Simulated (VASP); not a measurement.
# BiPbIO2 (I4mm) in VASP: single point with PBEsol

Aim: the single point of BiPbIO2 with PBEsol.

All numbers are computed with VASP 6.6.1; they aren't measurements. Logs are shortened: lines on timing, memory, paths and dates and some standing lists are left out, and cuts for length are marked.

## Step 1: The cell of the first run

It takes space group I4mm (No. 107, tetragonal). Conventional cell: a = 4.038 Å, b = 4.038 Å, c = 14.126 Å, α = 90.00°, β = 90.00°, γ = 90.00°. Bi (site symmetry 4mm) has 4 O at 2.29 Å within 3.0 Å. I (site symmetry 4mm) has 4 Bi at 3.58 Å and 5 Pb at 3.80 to 4.55 Å and 8 O at 3.82 to 4.32 Å and 4 I at 4.04 Å within 4.7 Å. Within 3.0 Å of O (site symmetry 2mm) lie 2 Bi at 2.29 Å and 2 Pb at 2.41 Å and 4 O at 2.86 Å. Pb (site symmetry 4mm) has 4 O at 2.41 Å within 3.2 Å.

## Step 2: Single point, PBEsol

Input file INCAR:

```
SYSTEM = BiPbIO2
ALGO     = Normal         ! electronic algorithm
EDIFF    = 1E-6           ! SCF threshold, eV
ENCUT    = 520            ! plane-wave cutoff, eV
GGA      = PS             ! functional
ISIF     = 2              ! what is computed and relaxed
ISMEAR   = 0              ! smearing method
LASPH    = .True.         ! aspherical terms in the spheres
LCHARG   = .False.        ! write CHGCAR
LREAL    = .False.        ! projectors in reciprocal space
LWAVE    = .False.        ! write WAVECAR
NBANDS   = 32             ! bands
NELM     = 60             ! most SCF steps
PREC     = Accurate       ! precision mode
SIGMA    = 0.05           ! smearing width, eV
```

Input file KPOINTS:

```
k-points
0
Gamma
  10 10 10
  0 0 0
```

Input file POSCAR:

```
BiPbIO2
1.0
   -2.0191601769      2.0191601769      7.0629800752
    2.0191601769     -2.0191601769      7.0629800752
    2.0191601769      2.0191601769     -7.0629800752
Bi I O Pb
1 1 2 1
Direct
    0.3341774686      0.3341774686      0.0000000000
    0.9868977549      0.9868977549      0.0000000000
    0.7571769623      0.2571769623      0.5000000000
    0.2571769623      0.7571769623      0.5000000000
    0.6645698519      0.6645698519      0.0000000000
```

Potentials or basis: VASP PAW PBE potentials, release 64 (Bi_d, I, O, Pb_d).

Run with:

```sh
$ cat potpaw_PBE.64/Bi_d/POTCAR potpaw_PBE.64/I/POTCAR potpaw_PBE.64/O/POTCAR potpaw_PBE.64/Pb_d/POTCAR > POTCAR
$ mpirun -np 1 vasp_std > vasp.out
```

OUTCAR:

```text
SYSTEM = BiPbIO2
   EDIFF = 1E-6
   ENCUT = 520
   GGA = PS
   ISIF = 2
   ISMEAR = 0
   LASPH = .True.
   LREAL = .False.
   NELM = 60
   PREC = Accurate

 ion  position               nearest neighbor table
   1  0.334  0.334  0.000-   3 2.29   4 2.29   4 2.29   3 2.29   2 3.58   2 3.58   2 3.58   2 3.58
                             5 3.73   5 3.73   5 3.73   5 3.73
   2  0.987  0.987  0.000-   1 3.58   1 3.58   1 3.58   1 3.58   5 3.80   5 3.80   5 3.80   5 3.80

   3  0.757  0.257  0.500-   1 2.29   1 2.29   5 2.41   5 2.41
   4  0.257  0.757  0.500-   1 2.29   1 2.29   5 2.41   5 2.41
   5  0.665  0.665  0.000-   4 2.41   3 2.41   3 2.41   4 2.41   1 3.73   1 3.73   1 3.73   1 3.73
                             2 3.80   2 3.80   2 3.80   2 3.80

  LATTYP: Found a body centered tetragonal cell.
 ALAT       =     4.0383203538
 C/A-ratio  =     3.4979790885

  Lattice vectors:

 A1 = (  -2.0191601769,   2.0191601769,   7.0629800752)
 A2 = (   2.0191601769,  -2.0191601769,   7.0629800752)
 A3 = (   2.0191601769,   2.0191601769,  -7.0629800752)

Analysis of symmetry for initial positions (statically):
=====================================================================
 Subroutine PRICEL returns:
 Original cell was already a primitive cell.

 Routine SETGRP: Setting up the symmetry group for a
 body centered tetragonal supercell.

 Subroutine GETGRP returns: Found  8 space group operations
 (whereof  8 operations were pure point group operations)
 out of a pool of 16 trial point group operations.

The static configuration has the point symmetry C_4v.

Analysis of symmetry for dynamics (positions and initial velocities):
=====================================================================
 Subroutine PRICEL returns:
 Original cell was already a primitive cell.

 Routine SETGRP: Setting up the symmetry group for a
 body centered tetragonal supercell.

 Subroutine GETGRP returns: Found  8 space group operations
 (whereof  8 operations were pure point group operations)
 out of a pool of 16 trial point group operations.

The dynamic configuration has the point symmetry C_4v.

 Subroutine INISYM returns: Found  8 space group operations
 (whereof  8 operations are pure point group operations),
 and found     1 'primitive' translations

----------------------------------------------------------------------------------------

                                     Primitive cell

  volume of cell :     115.1833

  direct lattice vectors                    reciprocal lattice vectors
    -2.019160177  2.019160177  7.062980075     0.000000000  0.247627705  0.070791648
[... 97 lines left out ...]
   NFREE  =      0    steps in history (QN), initial steepest desc. (CG)
   ISIF   =      2    stress and relaxation
   ISYM   =      2    0-nonsym 1-usesym 2-fastsym
   POTIM  = 0.5000    time-step for ionic-motion
   TEBEG  =    0.0;   TEEND  =   0.0 temperature during run
   PSTRESS=    0.0 pullay stress
   NELECT =      48.0000    total number of electrons
   NUPDOWN=      -1.0000    fix difference up-down
   EMIN   =  10.00;   EMAX   =-10.00  energy-range for DOS
   EFERMI =   0.00;   METHOD = LEGACY
   ISMEAR =     0;   SIGMA  =   0.05  broadening in eV -4-tet -1-fermi 0-gaus
   EFERMI_NEDOS =   21; number of points for ismear=-14 and -15
   IALGO  =     38    algorithm
   IMIX   =      4    mixing-type and parameters
     AMIX     =   0.40;   BMIX     =  1.00
     AMIX_MAG =   1.60;   BMIX_MAG =  1.00
  volume/ion in A,a.u.               =      23.04       155.46
  Fermi-wavevector in a.u.,A,eV,Ry     =   1.222809  2.310775 20.344283  1.495263
  Thomas-Fermi vector in A             =   2.357943
   LORBIT       =      0    0 simple, 1 ext, 2 COOP (PROOUT), +10 PAW based schemes
   GGA     = PS    functional components
   LHFCALC =     F    Hartree Fock is set to
   AEXX    =    0.0000 exact exchange contribution
   IVDW    =     0    specifies the selected vdW correction
   LEPSILON=     F    determine dielectric tensor
   LRPA    =     F    only Hartree local field effects (RPA)
 non-spin polarized calculation
 Gauss-broadening in eV      SIGMA  =   0.05
  energy-cutoff  :      520.00
  volume of cell :      115.18
 maximum number of plane-waves:      3139
 NGX is ok and might be reduce to    60
   NGX = 29   NGY = 29   NGZ = 29

 number of electron      48.0000001 magnetization

 Free energy of the ion-electron system (eV)
  ---------------------------------------------------
  ext. energy  EPLUGINS =         0.00000000
  ---------------------------------------------------
  free energy    TOTEN  =       -26.06417422 eV

  energy without entropy =      -26.06417422  energy(sigma->0) =      -26.06417422

 E-fermi :   4.9504     XC(G=0):  -9.8756

 val. band max:        4.6429459893   @ k =   0.5000   0.0000   0.0000
 cond. band min:       6.3168842811   @ k =   0.0000   0.0000   0.0000
 fundamental gap:      1.6739382918
 Fermi energy:         4.9503729992

 k-point     1 :       0.0000    0.0000    0.0000
  band No.  band energies     occupation
      1     -17.7413      2.00000
      2     -17.6479      2.00000
      3     -17.6277      2.00000
      4     -17.6277      2.00000
      5     -17.5509      2.00000
      6     -13.5837      2.00000
[... 829 lines left out ...]
     31      12.3403      0.00000
     32      13.4575      0.00000

 [... further k-points ...]

------------------------ aborting loop because EDIFF is reached ----------------------------------------

  FORCE on cell =-STRESS in cart. coord.  units (eV):
  Direction    XX          YY          ZZ          XY          YZ          ZX
  --------------------------------------------------------------------------------------
  -------------------------------------------------------------------------------------
  Total       -1.3315638     -1.3315638     -1.3373616      0.0000000      0.0000000      0.0000000
  in kB      -18.5217940    -18.5217940    -18.6024395      0.0000000      0.0000000      0.0000000
  external PRESSURE =     -18.5486758 kB  Pullay stress =       0.0000000 kB

 VOLUME and BASIS-vectors are now :
 -----------------------------------------------------------------------------
  energy-cutoff  :      520.00
  volume of cell :      115.18
      direct lattice vectors                 reciprocal lattice vectors
    -2.019160177  2.019160177  7.062980075     0.000000000  0.247627705  0.070791648
     2.019160177 -2.019160177  7.062980075     0.247627705  0.000000000  0.070791648
     2.019160177  2.019160177 -7.062980075     0.247627705  0.247627705  0.000000000

 POSITION                                       TOTAL-FORCE (eV/Angst)
 -----------------------------------------------------------------------------------
      0.00000      0.00000      4.72058         0.000000      0.000000      0.066976
      0.00000      0.00000     13.94088        -0.000000     -0.000000     -0.010619
      0.00000      2.01916      3.63287        -0.000000      0.000000     -0.022967
      2.01916      0.00000      3.63287         0.000000     -0.000000     -0.022967
      0.00000      0.00000      9.38769        -0.000000     -0.000000     -0.010423
 -----------------------------------------------------------------------------------
    total drift:                               -0.000000     -0.000000     -0.001093

  FREE ENERGIE OF THE ION-ELECTRON SYSTEM (eV)
  ---------------------------------------------------
  free  energy   TOTEN  =       -26.0641742163 eV

  energy  without entropy=      -26.0641742163  energy(sigma->0) =      -26.06417422
```

OSZICAR:

```text
N       E                     dE             d eps       ncg     rms          rms(c)
DAV:   1     0.537779235882E+03    0.53778E+03   -0.22895E+04  6528   0.163E+03
DAV:   2     0.454697408912E+02   -0.49231E+03   -0.46514E+03  6712   0.459E+02
DAV:   3    -0.264620842580E+02   -0.71932E+02   -0.68628E+02  8664   0.181E+02
DAV:   4    -0.298942506407E+02   -0.34322E+01   -0.34224E+01  7048   0.426E+01
DAV:   5    -0.300365447382E+02   -0.14229E+00   -0.14228E+00  9488   0.921E+00    0.115E+01
DAV:   6    -0.262485918695E+02    0.37880E+01   -0.13743E+01  9248   0.451E+01    0.539E+00
DAV:   7    -0.260946430036E+02    0.15395E+00   -0.25066E+00  7664   0.111E+01    0.281E+00
DAV:   8    -0.260768313612E+02    0.17812E-01   -0.59662E-01  8016   0.450E+00    0.984E-01
DAV:   9    -0.260629262209E+02    0.13905E-01   -0.27599E-02 10320   0.201E+00    0.322E-01
DAV:  10    -0.260644042033E+02   -0.14780E-02   -0.88454E-03  8304   0.832E-01    0.168E-01
DAV:  11    -0.260641417860E+02    0.26242E-03   -0.13179E-03 10560   0.322E-01    0.362E-02
DAV:  12    -0.260641803012E+02   -0.38515E-04   -0.25566E-04  7640   0.919E-02    0.368E-02
DAV:  13    -0.260641740027E+02    0.62985E-05   -0.19289E-05  9992   0.369E-02    0.142E-02
DAV:  14    -0.260641742163E+02   -0.21355E-06   -0.64337E-06  8072   0.211E-02
   1 F= -.26064174E+02 E0= -.26064174E+02  d E =-.215104E-19
```

Wall time 19 min (1 thread of Intel Xeon Platinum 8259CL at 2.50GHz (Skylake/Cascade Lake), shared host); peak memory 0.76 GiB.

Results:

- Free energy: -26.0642 eV
- Pressure: -1.9 GPa
- Largest force: 0.067 eV/Å
- Band gap on the k mesh: 1.67 eV (least direct gap 2.14 eV)

Forces in eV/Å, atoms in the order of the input:
```
Bi   0.000  0.000  0.067
I    0.000  0.000 -0.011
O    0.000  0.000 -0.023
O    0.000  0.000 -0.023
Pb   0.000  0.000 -0.010
```

Levels at points of the mesh, in eV from the valence-band top:
```tsv
k point	band 20	band 21	band 22	band 23	band 24	band 25	band 26	band 27	band 28	band 29
(0.00, 0.00, 0.00)	-1.71	-1.71	-0.54	-0.47	-0.47	1.67	4.33	5.04	5.04	6.12
(0.50, 0.00, 0.00)	-2.65	-1.37	-1.16	-0.33	0.00	3.34	4.18	4.91	4.93	5.42
(0.50, 0.50, 0.00)	-2.03	-1.81	-1.35	-0.98	-0.82	1.97	3.54	4.15	4.22	6.08
(0.50, 0.50, 0.50)	-1.69	-1.46	-0.45	-0.36	-0.36	1.78	3.68	4.27	4.27	6.08
```

Caveat: the PAW data sets were made with another functional, which shifts forces and pressure a little; spin-orbit coupling is left out, which moves the levels of the heavy elements. A k mesh can miss the band edges.
